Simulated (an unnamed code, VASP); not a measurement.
## InSe: VASP beside the unnamed code

Wanted: the spread between two codes on one cell, functional and k mesh. Of the first pair: The structure shown is the start of the unnamed-code relaxation below; VASP solves that cell, so the two are compared at the walk's first step.

Method: plane waves, with VASP 6.6.1 beside it; PBE, in the unnamed code.

### 1. Starting point

The cell holds 4 atoms: 2 In and 2 Se. Its edges and angles: a = 4.000 Å, b = 4.000 Å, c = 34.515 Å, α = 90.0°, β = 90.0°, γ = 120.0°. As first built, before any earlier steps moved the atoms or strained the cell (in the runner's words): one layer cut from the layered crystal. Vacuum lies along c. The height across the vacuum is the one that the program set for its solve, not the one typed.

### 2. The unnamed code: relaxation, PBE

The unnamed code runs on its default PAW (the set named soft_2) files.

The two programs are compared at the cell with which this relaxation starts, whose forces are those of its first step.

Input file input.yaml:

```yaml
crystal:
  lattice:
    - [4.0000000028, 0.0, 0.0]
    - [-2.0000000014, 3.4641016176, 0.0]
    - [0.0, 0.0, 21.357712]
  atoms:
    - { symbol: In, position: [0.6666666667, 0.3333333333, 0.43404556] }
    - { symbol: In, position: [0.6666666667, 0.3333333333, 0.56595444] }
    - { symbol: Se, position: [0.0, 0.0, 0.62542804] }
    - { symbol: Se, position: [0.0, 0.0, 0.37457196] }
  periodic: [true, true, false]
kpoints:
  mp_grid: { grid: [7, 7, 1] }
scf:
  occupations: { method: fermi_dirac, width: 0.05 }
hamiltonian:
  xc: pbe
output:
  forces: true
  stress: true
relax:
  f_tol: 0.02
  max_steps: 50
  cell: {}
```

Run with:

```console
dft run input.yaml --threads 1 --pin off --max-ram 5120MiB --backend cpu --events-out ev --progress --plain --runs-dir out
```

Numbers of over 12 decimals in the logs are rounded to 6 here.

The program printed:

```text
Warning: crystal.periodic: the lattice vector that does not repeat stood 0.000° off the slab's normal, 21.358 Å along it as the deck builds it. The run solves the slab on a vector along the normal, 34.515 Å long, with every atom where it was (on the deck's vector they left 16.00 Å outside them, and the widest stretch free of ions among them is 2.82 Å). A fractional position that the run reports is one of the run's ce [...]
crystal.periodic: the lattice vector that does not repeat stood 0.000° off the slab's normal, 21.358 Å along it as the deck builds it. The run solves the slab on a vector along the normal, 34.515 Å long, with every atom where it was (on the deck's vector they left 16.00 Å outside them, and the widest stretch free of ions among them is 2.82 Å). A fractional position that the run reports is one of the run's cell, which [...]
Engine: dft, aarch64-unknown-linux-gnu
Pseudopotentials: kind: paw
Pseudopotential: In, paw, valence charge 13, recommended cutoff 420 eV (normal), In.paw
Pseudopotential: Se, paw, valence charge 16, recommended cutoff 420 eV (normal), Se.paw
Functional definition: PBE
  parameter kappa = 0.804
  parameter beta = 0.066725
  exchange = pbe_x(kappa = kappa, mu = beta*pi^2/3)
  correlation = pbe_c(beta = beta)
Crystal: 4 atoms, lattice volume = 478.260 Å³
Basis set: ecut = 420 eV, 9439 PW (Γ), exchange–correlation on 54×54×480 points (8 copies of the dense FFT grid, shifted against one another)
Bands: 35, of which v1, the nominal top of the filled ones, is band 29 counted from 1 (28 counted from 0)
Symmetry: 12 space group operations
Space group: P-6m2 (ITA 187), of the structure as read, at distance tolerance 7.8e-5 Å
k-points: 8 of 49 (time reversal used)
Non-local potential: In, projectors of the file, l = 0: 2, l = 1: 2, l = 2: 2, l = 3: 2
Non-local potential: Se, projectors of the file, l = 0: 2, l = 1: 2, l = 2: 3, l = 3: 1
PAW form: soft (Blöchl's): semilocal exchange-correlation on the pseudo side does not see the compensation charge
PAW one-centre angular grid: In, 590 points (default); XC on 64 Gauss nodes
PAW one-centre angular grid: Se, 590 points (default); XC on 64 Gauss nodes
Initial density: superposition of atomic densities (neutral atoms: chi_scale 0, normalization atom), corrected by the library's trained network
Initial wavefunctions: pseudopotential atomic-orbital guess
Functional: x = pbe(κ = 0.804, μ = 0.219515), c = pbe(β = 0.066725)
SCF iter   1: F=—  HF=-22135.897330 eV  |F-HF|=—  |Δ(HF+E_count)|=         —  Δρ=1.13e-3  dr2=1.62e-2  ethr=1.77e-3  ⟨swp⟩=13.0  Hψ=1650  notcnv=0
[...]
SCF iter   2: F=—  HF=-22135.937948 eV  |F-HF|=—  |Δ(HF+E_count)|=   1.66e-3  Δρ=6.47e-4  dr2=5.87e-3  ethr=2.05e-5  ⟨swp⟩=2.5  Hψ=503  notcnv=0
SCF iter   3: F=—  HF=-22135.937009 eV  |F-HF|=—  |Δ(HF+E_count)|=   9.40e-4  Δρ=3.69e-4  dr2=8.73e-4  ethr=1.01e-5  ⟨swp⟩=2.9  Hψ=460  notcnv=0
SCF iter   4: F=—  HF=-22135.936929 eV  |F-HF|=—  |Δ(HF+E_count)|=   7.93e-5  Δρ=1.25e-4  dr2=6.91e-5  ethr=1.51e-6  ⟨swp⟩=2.2  Hψ=410  notcnv=0
SCF iter   5: F=—  HF=-22135.936998 eV  |F-HF|=—  |Δ(HF+E_count)|=   6.88e-5  Δρ=2.91e-5  dr2=3.20e-6  ethr=1.19e-7  ⟨swp⟩=2.9  Hψ=597  notcnv=0
SCF iter   6: F=-22135.937000 eV  HF=-22135.937000 eV  |F-HF|=2.01e-8  |Δ(HF+E_count)|=   1.64e-6  Δρ=3.35e-6  dr2=8.06e-8  ethr=6.90e-10  ⟨swp⟩=6.5  Hψ=1208  notcnv=0
SCF 3 converged in 6 iterations: F = -22135.937000 eV  dr2 = 8.06e-8
relax step   3: F+E_penalty+E_count = -22135.93699993 eV  Δ(F+E_penalty+E_count) = -2.376e-2 eV  max|allowed force component| = 7.053e-2 eV/Å  Δτ_max = 0.0708 Å  P = +0.056 N/m  Ω = 496.453 Å³  energy of the carried Pulay correction = -8.160e-4 eV  fix = [c, alpha, beta]  reactions: c +0.000 N/m  (6 SCF iters, dr2 threshold 4.00e-7 eV, accepted)
[...]
relax step   4: F+E_penalty+E_count = -22135.93732404 eV  Δ(F+E_penalty+E_count) = -3.241e-4 eV  max|allowed force component| = 4.902e-2 eV/Å  Δτ_max = 0.0091 Å  P = +0.057 N/m  Ω = 498.152 Å³  energy of the carried Pulay correction = -8.896e-4 eV  fix = [c, alpha, beta]  reactions: c +0.000 N/m  (5 SCF iters, dr2 threshold 3.11e-7 eV, accepted)
[...]
relax step   5: F+E_penalty+E_count = -22135.93752727 eV  Δ(F+E_penalty+E_count) = -2.032e-4 eV  max|allowed force component| = 6.665e-4 eV/Å  Δτ_max = 0.0047 Å  P = +0.002 N/m  Ω = 498.670 Å³  energy of the carried Pulay correction = -9.120e-4 eV  fix = [c, alpha, beta]  reactions: c +0.000 N/m  (5 SCF iters, dr2 threshold 1.50e-7 eV, accepted)
[...]
relax step   6: F+E_penalty+E_count = -22135.93837808 eV  Δ(F+E_penalty+E_count) = -8.508e-4 eV  max|allowed force component| = 7.321e-4 eV/Å  Δτ_max = 0.0000 Å  P = -0.002 N/m  Ω = 498.670 Å³  fix = [c, alpha, beta]  reactions: c -0.000 N/m  stress off target by 2.21e-3 N/m on what of the cell is left free  SCF on the basis re-selected at this cell (its energy is not comparable with the rows above)  (8 SCF iters)
basis re-selected at this cell: Δ(F+E_penalty+E_count) = -8.508e-4 eV, ΔP = -0.004 N/m vs the last step (what re-selecting the basis moved, of the pressure what is left beyond the Pulay correction that the steps carried, after the strain that the cell walked since its last selection, with what the two solves' SCF thresholds leave and, on support functions, any second-order correction that the steps lacked; it is no measure of the basis error at this ecutwfc). The dense FFT grid was sized anew with the basis: this SCF ran on 30×30×240 points, the steps before it on 27×27×240, so part of this shift can come from that change (see relax.cell in the input reference). [rest of the remark cut]
SCF converged after 8 iterations
Free energy (F): -22135.938378 eV
Harris-Foulkes:  -22135.938378 eV  (|F-HF|=1.03e-8)
Internal energy: -22135.938378 eV  (E = F + TS)
E sigma→0 (E₀):  -22135.938378 eV
Entropy (-TS):   -0.000000 eV (-0.000 meV/atom)
Fermi energy:    -5.183726 eV
--- Per-component energies (eV) ---
  E_band       = -1634.463173
  E_kinetic    = 720.580671
  E_local      = -135137.936651  (includes V_loc(G=0)·N_el)
  E_nonlocal   = -457.013091
  E_hartree    = 66901.178739
  E_xc         = -637.620998
  E_vxc        = -392.967721  (∫ρ·V_xc dr)
  E_paw        = -12132.839735  (= ΣΔE_a)
  E_vpaw       = -169.482918  (= ΣTr[D̂ρ^β])
  E_aug_tail   = -0.001158  (compensation charges beyond the density's cutoff)
  E_ewald      = 58607.713845
  E_smearing   = -0.000000  (= −TS)
  E_closure    = 0.000000  (closes the sum)
  Σ components = -22135.938378   (vs F -22135.938378, Δ=0.00e0)
--- Forces (eV/Å), atoms counted from 1 ---
  atom   1  In     0.00000000    -0.00000000    -0.00073210
  atom   2  In     0.00000000    -0.00000000     0.00073210
  atom   3  Se     0.00000000     0.00000000    -0.00008737
  atom   4  Se     0.00000000     0.00000000     0.00008737
  max |Σ_I F_I| component: 3.01e-17 eV/Å
--- 2D stress c σ (N/m, compression-positive) ---
       -0.002207       0.000000      -0.000000
       -0.000000      -0.002207       0.000000
       -0.000000       0.000000      -0.000000
  P = ½ c Tr σ = -0.0022 N/m
--- Relaxed structure (5 steps of the walk, 5 accepted, 1 SCFs on fresh bases) ---
  F+E_penalty+E_count = -22135.93837808 eV   max|allowed force component| = 7.321e-4 eV/Å   (the final SCF, on the basis selected at the relaxed cell)
  cell:  # Å, volume = 498.6701 Å³
    - [4.084461, 4.688511013959726e-18, 0]
    - [-2.042230, 3.537247, 0]
    - [0, 0, 34.515424]
  atoms:
    - { symbol: In, position: [0.666667, 0.333333, 0.268475] }
    - { symbol: In, position: [0.666667, 0.333333, 0.350313] }
    - { symbol: Se, position: [-2.7793177037681415e-17, 0, 0.387243] }
    - { symbol: Se, position: [-2.7717974193576402e-17, 0, 0.231545] }
```

Wall time 59 s (1 thread of Arm Neoverse V2, shared host); peak memory 0.59 GiB.

### 3. VASP: single point, PBE, start cell, pair 1

The same cell, functional, mesh and smearing now go to VASP, with its own data sets.

Lines of VASP's logs that name or quote its potential files are left out.

Input file INCAR:

```
SYSTEM = InSe
PREC = Accurate
ENCUT = 400
EDIFF = 1E-06
NELM = 120
ISMEAR = -1
SIGMA = 0.05
LREAL = .FALSE.
ALGO = Normal
GGA = PE
NBANDS = 25
LORBIT = 11
LWAVE = .FALSE.
LCHARG = .FALSE.
ISIF = 2
LDIPOL = .TRUE.
IDIPOL = 3
DIPOL = 0.5 0.5 0.309
LVHAR = .TRUE.
LASPH = .TRUE.
GGA_COMPAT = .FALSE.
EFERMI = MIDGAP
NELMDL = -8
```

Input file POSCAR:

```
InSe
1.0
    4.0000000000      0.0000000000      0.0000000000
   -2.0000000000      3.4641020000      0.0000000000
    0.0000000000      0.0000000000     34.5154240000
In Se
2 2
Direct
    0.6666667148      0.3333334296      0.2685819534
    0.6666667148      0.3333334296      0.3502055197
    0.0000000000      0.0000000000      0.3870070378
    0.0000000000      0.0000000000      0.2317804353
```

Input file KPOINTS:

```
Automatic mesh
0
Gamma
7 7 1
0 0 0
```

Potentials, in the order of the species: In_d and Se (PBE family, release 64).

Run with:

```console
mpirun -np 1 vasp_std
```

The program printed:

```text
[banner, memory and clock lines left out]
running    1 mpi-ranks, on    1 nodes
 distrk:  each k-point on    1 cores,    1 groups
 distr:  one band on    1 cores,    1 groups

 POSCAR found type information on POSCAR InSe
 POSCAR found :  2 types and       4 ions
 LDA part: xc-table for (Slater+PW92), standard interpolation
 POSCAR, INCAR and KPOINTS ok, starting setup
 FFT: planning ... GRIDC
 FFT: planning ... GRID_SOFT
 FFT: planning ... GRID
 WAVECAR not read
 entering main loop
       N       E                     dE             d eps       ncg     rms          rms(c)
DAV:   1     0.266639066889E+03    0.26664E+03   -0.13465E+04   488   0.950E+02
DAV:   2     0.153851776115E+02   -0.25125E+03   -0.24762E+03   489   0.273E+02
DAV:   3    -0.138337927295E+02   -0.29219E+02   -0.29080E+02   535   0.114E+02
DAV:   4    -0.146105098200E+02   -0.77672E+00   -0.77602E+00   471   0.241E+01
DAV:   5    -0.146391510537E+02   -0.28641E-01   -0.28640E-01   647   0.398E+00
DAV:   6    -0.146396923491E+02   -0.54130E-03   -0.54129E-03   615   0.485E-01
DAV:   7    -0.146396996828E+02   -0.73337E-05   -0.73342E-05   632   0.528E-02
DAV:   8    -0.146396999488E+02   -0.26600E-06   -0.26537E-06   511   0.965E-03    0.657E+00
DAV:   9    -0.141904927587E+02    0.44921E+00   -0.99870E-01   523   0.159E+01    0.406E+00
DAV:  10    -0.141769631802E+02    0.13530E-01   -0.51753E-01   584   0.528E+00    0.851E-01
DAV:  11    -0.141703573430E+02    0.66058E-02   -0.55485E-02   620   0.281E+00    0.576E-01
DAV:  12    -0.141711891091E+02   -0.83177E-03   -0.78829E-03   446   0.437E-01    0.118E-01
DAV:  13    -0.141711981060E+02   -0.89969E-05   -0.50390E-04   647   0.242E-01    0.662E-02
DAV:  14    -0.141712664819E+02   -0.68376E-04   -0.28802E-04   462   0.989E-02    0.206E-02
DAV:  15    -0.141712931405E+02   -0.26659E-04   -0.17427E-05   540   0.273E-02    0.159E-02
DAV:  16    -0.141713616373E+02   -0.68497E-04   -0.23136E-05   373   0.220E-02    0.474E-03
DAV:  17    -0.141713862234E+02   -0.24586E-04   -0.29610E-06   396   0.194E-02    0.405E-03
DAV:  18    -0.141714496565E+02   -0.63433E-04   -0.74044E-06   390   0.110E-02    0.229E-03
DAV:  19    -0.141714866669E+02   -0.37010E-04   -0.32322E-06   386   0.540E-03    0.199E-03
DAV:  20    -0.141715075914E+02   -0.20924E-04   -0.54675E-07   370   0.295E-03    0.967E-04
DAV:  21    -0.141715197003E+02   -0.12109E-04   -0.30622E-07   331   0.442E-03    0.795E-04
DAV:  22    -0.141715241373E+02   -0.44369E-05   -0.60331E-08   348   0.154E-03    0.496E-04
DAV:  23    -0.141715284478E+02   -0.43105E-05   -0.18722E-07   328   0.129E-03    0.293E-04
DAV:  24    -0.141715293273E+02   -0.87953E-06   -0.16705E-08   310   0.803E-04
   1 F= -.14171529E+02 E0= -.14171529E+02  d E =-.182380E-07
```

(Part 1 of 2 ends here.)

[Lines on the potential files, build, host, timing and source positions are cut from VASP's logs without a mark.]

[Logs are printed without paths, hosts, clocks, repeated set-up lines and the standing remarks that a program may print on its own settings, such as how far it seeks lower states.]

[Hosts, paths, dates, database ids (printed as entryN), source tags and the programs' standing remarks are cut or masked in the printed files.]

[VASP runs that did not converge can be left out without a line of their own.]
